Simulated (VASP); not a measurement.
# What goes wrong when the modes of CaF2 (Fluorite) are computed with a bad input, part 2 of 3

Aim: see how common mistakes in a phonon run show up, on CaF2 (Fluorite). The starting structure is a measured crystal structure from the Crystallography Open Database.

VASP 6.6.1.

## Step 2: Reference modes (continued)

Level of this step: LDA; plane waves and PAW (Ca_sv, F) (VASP).

OUTCAR, selected parts (step 2):

```text
ion  position               nearest neighbor table
   1  0.000  0.000  0.000-   2 2.31   2 2.31   2 2.31   2 2.31   3 2.31   3 2.31   3 2.31   3 2.31

  LATTYP: Found a face centered cubic cell.
 ALAT       =     5.3365686488

 Subroutine GETGRP returns: Found 48 space group operations
 (whereof 48 operations were pure point group operations)

The static configuration has the point symmetry O_h .

 Found     47 irreducible k-points:

   k-points           NKPTS =     47   k-points in BZ     NKDIM =     47   number of bands    NBANDS=     18

   dimension x,y,z NGX =    28 NGY =   28 NGZ =   28
   dimension x,y,z NGXF=    56 NGYF=   56 NGZF=   56

   ENCUT  =  520.0 eV  38.22 Ry    6.18 a.u.   7.02  7.02  7.02*2*pi/ulx,y,z

   NELECT =      24.0000    total number of electrons

 k-points in reciprocal lattice and weights: Automatic mesh
   0.00000000  0.00000000  0.00000000       0.001
   0.10000000  0.00000000  0.00000000       0.008
   0.20000000  0.00000000  0.00000000       0.008
   0.30000000  0.00000000  0.00000000       0.008
   0.40000000  0.00000000  0.00000000       0.008
   0.50000000  0.00000000  0.00000000       0.004
   0.10000000  0.10000000  0.00000000       0.006
   0.20000000  0.10000000  0.00000000       0.024
   0.30000000  0.10000000  0.00000000       0.024
[...]
-0.30000000  0.40000000  0.20000000       0.024
  -0.30000000  0.50000000  0.20000000       0.012

 average (electrostatic) potential at core
       1 -44.9549       2 -76.5026       3 -76.5026

  Total        0.0012212      0.0012212      0.0012212      0.0000000     -0.0000000      0.0000000
  in kB        0.0514946      0.0514946      0.0514946      0.0000000     -0.0000000      0.0000000
  external PRESSURE =       0.0514946 kB  Pullay stress =       0.0000000 kB

  energy-cutoff  :      520.00
  volume of cell :       37.99
      direct lattice vectors                 reciprocal lattice vectors
     0.000000000  2.668284324  2.668284324    -0.187386327  0.187386327  0.187386327
     2.668284324  0.000000000  2.668284324     0.187386327 -0.187386327  0.187386327
     2.668284324  2.668284324  0.000000000     0.187386327  0.187386327 -0.187386327

 POSITION                                       TOTAL-FORCE (eV/Angst)
 -----------------------------------------------------------------------------------
      0.00000      0.00000      0.00000         0.000000      0.000000     -0.000000
      4.00243      4.00243      4.00243        -0.000000      0.000000      0.000000
      1.33414      1.33414      1.33414         0.000000     -0.000000     -0.000000
 -----------------------------------------------------------------------------------
    total drift:                                0.000000      0.000000      0.000000

 MACROSCOPIC STATIC DIELECTRIC TENSOR (including local field effects in DFT)
 ------------------------------------------------------
           2.359081     0.000000    -0.000000
           0.000000     2.359081    -0.000000
           0.000000    -0.000000     2.359081
 ------------------------------------------------------

 PIEZOELECTRIC TENSOR (including local field effects)  for field in x, y, z        (C/m^2)
          XX          YY          ZZ          XY          YZ          ZX
  --------------------------------------------------------------------------------
  x     0.00000     0.00000     0.00000     0.00000     0.00000     0.00000
  y     0.00000     0.00000     0.00000     0.00000     0.00000     0.00000
  z     0.00000     0.00000     0.00000     0.00000     0.00000     0.00000

 BORN EFFECTIVE CHARGES (including local field effects) (in |e|, cummulative output)
 ---------------------------------------------------------------------------------
 ion    1
    1     2.37719     0.00000     0.00000
    2     0.00000     2.37719     0.00000
    3     0.00000     0.00000     2.37719
 ion    2
    1    -1.18859     0.00000     0.00000
    2     0.00000    -1.18859     0.00000
    3     0.00000     0.00000    -1.18859
 ion    3
    1    -1.18859     0.00000     0.00000
    2     0.00000    -1.18859     0.00000
    3     0.00000     0.00000    -1.18859

 Eigenvectors and eigenvalues of the dynamical matrix
 ----------------------------------------------------

   1 f  =   10.185915 THz    63.999992 2PiTHz  339.765555 cm-1    42.125541 meV
             X         Y         Z           dx          dy          dz
      0.000000  0.000000  0.000000     0.000000    0.000000    0.000000
      4.002426  4.002426  4.002426    -0.339611   -0.620213    0.000000
      1.334142  1.334142  1.334142     0.339611    0.620213    0.000000

   2 f  =   10.185915 THz    63.999992 2PiTHz  339.765555 cm-1    42.125541 meV
             X         Y         Z           dx          dy          dz
      0.000000  0.000000  0.000000     0.000000    0.000000   -0.000000
      4.002426  4.002426  4.002426     0.000000    0.000000    0.707107
      1.334142  1.334142  1.334142     0.000000    0.000000   -0.707107

   3 f  =   10.185915 THz    63.999992 2PiTHz  339.765555 cm-1    42.125541 meV
             X         Y         Z           dx          dy          dz
      0.000000  0.000000  0.000000     0.000000   -0.000000   -0.000000
      4.002426  4.002426  4.002426    -0.620213    0.339611    0.000000
      1.334142  1.334142  1.334142     0.620213   -0.339611    0.000000

   4 f  =    8.461586 THz    53.165712 2PiTHz  282.248123 cm-1    34.994291 meV
             X         Y         Z           dx          dy          dz
      0.000000  0.000000  0.000000     0.500433    0.486571   -0.000000
      4.002426  4.002426  4.002426    -0.363048   -0.352992    0.000000
      1.334142  1.334142  1.334142    -0.363048   -0.352992    0.000000

   5 f  =    8.461586 THz    53.165712 2PiTHz  282.248123 cm-1    34.994291 meV
             X         Y         Z           dx          dy          dz
      0.000000  0.000000  0.000000     0.000000    0.000000   -0.697986
      4.002426  4.002426  4.002426     0.000000    0.000000    0.506367
      1.334142  1.334142  1.334142     0.000000    0.000000    0.506367

   6 f  =    8.461586 THz    53.165712 2PiTHz  282.248123 cm-1    34.994291 meV
             X         Y         Z           dx          dy          dz
      0.000000  0.000000  0.000000     0.486571   -0.500433    0.000000
      4.002426  4.002426  4.002426    -0.352992    0.363048   -0.000000
      1.334142  1.334142  1.334142    -0.352992    0.363048    0.000000

   7 f/i=    0.004388 THz     0.027570 2PiTHz    0.146362 cm-1     0.018147 meV
             X         Y         Z           dx          dy          dz
      0.000000  0.000000  0.000000    -0.046431   -0.714604   -0.000000
      4.002426  4.002426  4.002426    -0.032001   -0.492512    0.000000
      1.334142  1.334142  1.334142    -0.032001   -0.492512    0.000000

   8 f/i=    0.004388 THz     0.027570 2PiTHz    0.146362 cm-1     0.018147 meV
             X         Y         Z           dx          dy          dz
      0.000000  0.000000  0.000000    -0.714604    0.046431    0.000000
      4.002426  4.002426  4.002426    -0.492512    0.032001   -0.000000
      1.334142  1.334142  1.334142    -0.492512    0.032001    0.000000

   9 f/i=    0.004388 THz     0.027570 2PiTHz    0.146362 cm-1     0.018147 meV
             X         Y         Z           dx          dy          dz
      0.000000  0.000000  0.000000     0.000000    0.000000   -0.716111
      4.002426  4.002426  4.002426     0.000000    0.000000   -0.493551
      1.334142  1.334142  1.334142     0.000000    0.000000   -0.493551

 MACROSCOPIC STATIC DIELECTRIC TENSOR IONIC CONTRIBUTION
 ------------------------------------------------------
           4.708297    -0.000000    -0.000000
          -0.000000     4.708297    -0.000000
          -0.000000    -0.000000     4.708297
 ------------------------------------------------------

 ELASTIC MODULI CONTR FROM IONIC RELAXATION (kBar)
 Direction    XX          YY          ZZ          XY          YZ          ZX
 --------------------------------------------------------------------------------
 XX           0.0000      0.0000      0.0000      0.0000      0.0000      0.0000
 YY           0.0000      0.0000      0.0000      0.0000      0.0000      0.0000
 ZZ           0.0000      0.0000      0.0000      0.0000      0.0000      0.0000
 XY           0.0000      0.0000      0.0000   -133.7894     -0.0000      0.0000
 YZ           0.0000      0.0000      0.0000     -0.0000   -133.7894      0.0000
 ZX           0.0000      0.0000      0.0000      0.0000      0.0000   -133.7894
 --------------------------------------------------------------------------------

 PIEZOELECTRIC TENSOR IONIC CONTR  for field in x, y, z        (C/m^2)
          XX          YY          ZZ          XY          YZ          ZX
  --------------------------------------------------------------------------------
  x     0.00000     0.00000     0.00000     0.00000    -0.00000     0.00000
  y     0.00000     0.00000     0.00000    -0.00000     0.00000     0.00000
  z     0.00000     0.00000     0.00000     0.00000     0.00000     0.00000
```

Energies printed during the response cycles are not total energies of the cell.

Reference: the zone-centre modes are T2g 339.8, T1u 282.2 cm⁻¹.

## Step 3: Modes with finite displacements, else as the reference

Against step 2 the input has IBRION = 6, NFREE = 2, POTIM = 0.015 and no LEPSILON (also changed: NSW).

INCAR

```
SYSTEM = CaF2
PREC = Accurate
ENCUT = 520
EDIFF = 1E-08
NELM = 100
ISMEAR = 0
SIGMA = 0.03
LREAL = .FALSE.
ALGO = Normal
GGA = CA
NBANDS = 18
LORBIT = 11
LWAVE = .FALSE.
LCHARG = .FALSE.
KPAR = 4
IBRION = 6
NFREE = 2
POTIM = 0.015
NSW = 1
ISIF = 2
```

POSCAR

```
CaF2
1.0
    0.0000000000      2.6682843244      2.6682843244
    2.6682843244      0.0000000000      2.6682843244
    2.6682843244      2.6682843244      0.0000000000
Ca F
1 2
Direct
    0.0000000000      0.0000000000      0.0000000000
    0.7500000000      0.7500000000      0.7500000000
    0.2500000000      0.2500000000      0.2500000000
```

KPOINTS

```
Automatic mesh
0
Gamma
10 10 10
0 0 0
```

PAW data sets: Ca_sv and F (LDA family, release 64).

Run with:

```console
> mpirun -np 4 vasp_std
```

Output:

```text
[... set-up lines as in an earlier step ...]
 entering main loop
       N       E                     dE             d eps       ncg     rms          rms(c)
[... 15 cycles as in an earlier step ...]
   1 F= -.19007207E+02 E0= -.19007207E+02  d E =-.240562E-39
[...]
2 F= -.19006563E+02 E0= -.19006563E+02  d E =-.232860E-39
[...]
3 F= -.19006563E+02 E0= -.19006563E+02  d E =-.231854E-39
[...]
4 F= -.19006593E+02 E0= -.19006593E+02  d E =-.271852E-39
[...]
5 F= -.19006593E+02 E0= -.19006593E+02  d E =-.268116E-39
 Finite differences progress:
  Degree of freedom:   2/  2
  Displacement:        2/  2
  Total:               4/  4
```

It took 66 s on 4 MPI ranks of AMD EPYC 7R43, shared host; peak memory 1 GiB; 4.3 min of CPU time.

OUTCAR, selected parts (step 3):

```text
  Total        0.0052061      0.0037374      0.0037374      0.0000000     -0.0538566      0.0000000
  in kB        0.2195297      0.1575995      0.1575995      0.0000000     -2.2710316      0.0000000
  external PRESSURE =       0.1782429 kB  Pullay stress =       0.0000000 kB

 POSITION                                       TOTAL-FORCE (eV/Angst)
 -----------------------------------------------------------------------------------
      0.00000      0.00000      0.00000        -0.042829      0.000000      0.000000
      3.98743      4.00243      4.00243         0.081906      0.000000      0.000000
      1.33414      1.33414      1.33414        -0.039077     -0.000000     -0.000000
 -----------------------------------------------------------------------------------
    total drift:                                0.000007     -0.000000     -0.000001

  FREE ENERGIE OF THE ION-ELECTRON SYSTEM (eV)
  ---------------------------------------------------
  free  energy   TOTEN  =       -19.0065926494 eV

  energy  without entropy=      -19.0065926494  energy(sigma->0) =      -19.00659265

[... 2 parts as in an earlier step ...]

[... 1 further part left out ...]
[key lines of the parts left out:]
E-fermi :  -0.6927
```

The last energy, forces and stress in OUTCAR belong to the last displaced cell, not to that of POSCAR.

With finite displacements, else as the reference the modes are T2g 339.6, T1u 282.2 cm⁻¹; the largest shift is -0.2 cm⁻¹, in T2g, from the reference.

## Step 4: Modes with one-sided displacements

A slip made on purpose: one-sided displacements. Against step 2 the input has IBRION = 6, NFREE = 1, POTIM = 0.015 and no LEPSILON (also changed: NELM and NSW).

INCAR, as its differences from that of step 3:

```diff
@@ -4,3 +4,3 @@
 EDIFF = 1E-08
-NELM = 100
+NELM = 60
 ISMEAR = 0
@@ -16,3 +16,3 @@
 IBRION = 6
-NFREE = 2
+NFREE = 1
 POTIM = 0.015
```

POSCAR is that of step 3.

KPOINTS is that of step 3.

Run with:

```console
> mpirun -np 4 vasp_std
```

Output:

```text
[... set-up lines as in an earlier step ...]
 entering main loop
       N       E                     dE             d eps       ncg     rms          rms(c)
[... 15 cycles as in an earlier step ...]
   1 F= -.19007207E+02 E0= -.19007207E+02  d E =-.240562E-39
 Found     2 degrees of freedom:
 Finite differences POTIM= 0.01500 DOF=   2
[...]
N       E                     dE             d eps       ncg     rms          rms(c)
[... 7 cycles as in an earlier step ...]
   2 F= -.19006563E+02 E0= -.19006563E+02  d E =-.232860E-39
 Finite differences progress:
  Degree of freedom:   1/  2
  Displacement:        1/  1
  Total:               1/  2
[...]
N       E                     dE             d eps       ncg     rms          rms(c)
DAV:   1    -0.190030443493E+02    0.35187E-02   -0.19238E+00  6156   0.142E+01    0.260E-01
DAV:   2    -0.190068859613E+02   -0.38416E-02   -0.45615E-02  6256   0.210E+00    0.148E-01
DAV:   3    -0.190066538844E+02    0.23208E-03   -0.94073E-04 10264   0.266E-01    0.638E-02
DAV:   4    -0.190065907651E+02    0.63119E-04   -0.15964E-04  7072   0.134E-01    0.114E-02
DAV:   5    -0.190065929567E+02   -0.21916E-05   -0.35562E-05  7750   0.439E-02    0.561E-03
DAV:   6    -0.190065926548E+02    0.30189E-06   -0.82694E-07  7926   0.117E-02    0.209E-03
DAV:   7    -0.190065926487E+02    0.60613E-08   -0.23760E-07  7182   0.458E-03    0.619E-04
DAV:   8    -0.190065926513E+02   -0.25198E-08   -0.30352E-08  6208   0.191E-03
   3 F= -.19006593E+02 E0= -.19006593E+02  d E =-.270452E-39
 Finite differences progress:
  Degree of freedom:   2/  2
  Displacement:        1/  1
  Total:               2/  2
```

It took 38 s on 4 MPI ranks; peak memory 0.88 GiB.

OUTCAR, selected parts (step 4):

```text
  Total        0.0050090      0.0034911      0.0034911      0.0000000      0.0538461      0.0000000
  in kB        0.2112222      0.1472138      0.1472138      0.0000000      2.2705874      0.0000000
  external PRESSURE =       0.1685499 kB  Pullay stress =       0.0000000 kB

 POSITION                                       TOTAL-FORCE (eV/Angst)
 -----------------------------------------------------------------------------------
      0.00000      0.00000      0.00000         0.042714      0.000000      0.000000
      4.01743      4.00243      4.00243        -0.081726      0.000000      0.000000
      1.33414      1.33414      1.33414         0.039012      0.000000      0.000000
 -----------------------------------------------------------------------------------
    total drift:                                0.000297     -0.000000     -0.000000

  FREE ENERGIE OF THE ION-ELECTRON SYSTEM (eV)
  ---------------------------------------------------
  free  energy   TOTEN  =       -19.0065926513 eV

  energy  without entropy=      -19.0065926513  energy(sigma->0) =      -19.00659265

[... 2 parts as in an earlier step ...]

[... 1 further part left out ...]
[key lines of the parts left out:]
E-fermi :  -0.6927
```

With one-sided displacements the modes are T2g 339.4, T1u 282.0 cm⁻¹; the largest shift is -0.2 cm⁻¹, in T2g, from finite displacements, else as the reference.

## Step 5: Modes with a k mesh far too coarse

A slip made on purpose: a k mesh far too coarse. Against step 2 the input has a 2×2×2 mesh (also changed: NELM and KPAR).

INCAR, as its differences from that of step 4:

```diff
@@ -14,7 +14,4 @@
 LCHARG = .FALSE.
-KPAR = 4
-IBRION = 6
-NFREE = 1
-POTIM = 0.015
-NSW = 1
+IBRION = 8
+LEPSILON = .TRUE.
 ISIF = 2
```

POSCAR is that of step 4.

KPOINTS

```
Automatic mesh
0
Gamma
2 2 2
0 0 0
```

Run with:

```console
> mpirun -np 4 vasp_std
```

Output:

```text
[banner, memory and clock lines left out]
running    4 mpi-ranks, on    1 nodes
[...]
LDA part: xc-table for (Slater(with rela. corr.)+CA(PZ))
 , standard interpolation
|                                                                             |
|           W    W    AA    RRRRR   N    N  II  N    N   GGGG   !!!           |
|           W    W   A  A   R    R  NN   N  II  NN   N  G    G  !!!           |
|           W    W  A    A  R    R  N N  N  II  N N  N  G       !!!           |
|           W WW W  AAAAAA  RRRRR   N  N N  II  N  N N  G  GGG   !            |
|           WW  WW  A    A  R   R   N   NN  II  N   NN  G    G                |
|           W    W  A    A  R    R  N    N  II  N    N   GGGG   !!!           |
|                                                                             |
|     The number of bands has been changed from the values supplied in        |
|     The orbitals not found in the WAVECAR file will be initialized with     |
|     random numbers, which is usually adequate. For correlated               |
[...]
RMM:  16    -0.404604906504E+00    0.83216E-08    0.84082E-08   363   0.431E-05    0.439E-07
 first order change of Fermi-energy   0.13034E-04
 force on displaced ion       1 direction 1 :  -5.497   0.000   0.000
 Born effective charge ion    1 direction 1 :   2.366   0.000   0.000
 Linear response progress:
  Degree of freedom:   2/  2
       N       E                     dE             d eps       ncg     rms          rms(c)
RMM:   1    -0.532772046258E+00   -0.53277E+00    0.51474E-01   393   0.404E+00
RMM:   2    -0.522283108945E+00    0.10489E-01   -0.97831E-03   330   0.709E-01    0.907E-02
RMM:   3    -0.523583624276E+00   -0.13005E-02   -0.93833E-04   349   0.162E-01    0.467E-02
RMM:   4    -0.525229970578E+00   -0.16463E-02   -0.40847E-04   330   0.113E-01    0.975E-03
[...]
RMM:  13    -0.525285893896E+00    0.11050E-07    0.42828E-07   495   0.135E-04    0.994E-07
RMM:  14    -0.525285908204E+00   -0.14308E-07    0.19272E-07   493   0.122E-04    0.634E-07
RMM:  15    -0.525285904740E+00    0.34645E-08    0.81911E-08   479   0.116E-04    0.488E-07
 first order change of Fermi-energy   0.16945E+02
 force on displaced ion       2 direction 1 :  -5.416   0.000   0.000
 Born effective charge ion    2 direction 1 :  -1.267   0.000   0.000
 Born effective charges drift removed
 Linear response finished
```

Elapsed: 19 s, on 4 MPI ranks; peak memory 0.36 GiB.

OUTCAR, selected parts (step 5):

```text
  Total        0.1425552      0.1425552      0.1425552      0.0000000      0.0000000      0.0000000
  in kB        6.0112859      6.0112859      6.0112859      0.0000000      0.0000000      0.0000000
  external PRESSURE =       6.0112859 kB  Pullay stress =       0.0000000 kB

 POSITION                                       TOTAL-FORCE (eV/Angst)
 -----------------------------------------------------------------------------------
      0.00000      0.00000      0.00000        -0.000000      0.000000      0.000000
      4.00243      4.00243      4.00243        -0.000000     -0.000000     -0.000000
      1.33414      1.33414      1.33414         0.000000      0.000000      0.000000
 -----------------------------------------------------------------------------------
    total drift:                                0.000000      0.000000      0.000000

 MACROSCOPIC STATIC DIELECTRIC TENSOR (including local field effects in DFT)
 ------------------------------------------------------
           2.461087    -0.000000    -0.000000
          -0.000000     2.461087    -0.000000
           0.000000     0.000000     2.461087
 ------------------------------------------------------

 MACROSCOPIC STATIC DIELECTRIC TENSOR IONIC CONTRIBUTION
 ------------------------------------------------------
           5.083587    -0.000000    -0.000000
          -0.000000     5.083587     0.000000
          -0.000000     0.000000     5.083587
 ------------------------------------------------------

[... 1 part as in an earlier step ...]

[... 1 further part left out ...]
```

With a k mesh far too coarse the modes are T2g 340.3, T1u 276.7 cm⁻¹; the largest shift is -5.5 cm⁻¹, in T1u, from the reference.

[end of part 2 of 3]

[Lines on the potential files, build, host, timing and source positions are cut from VASP's logs without a mark.]

[Logs are printed without paths, hosts, clocks, repeated set-up lines and the standing remarks that a program may print on its own settings, such as how far it seeks lower states.]

[Hosts, paths, dates, database ids (printed as entryN), source tags and the programs' standing remarks are cut or masked in the printed files.]
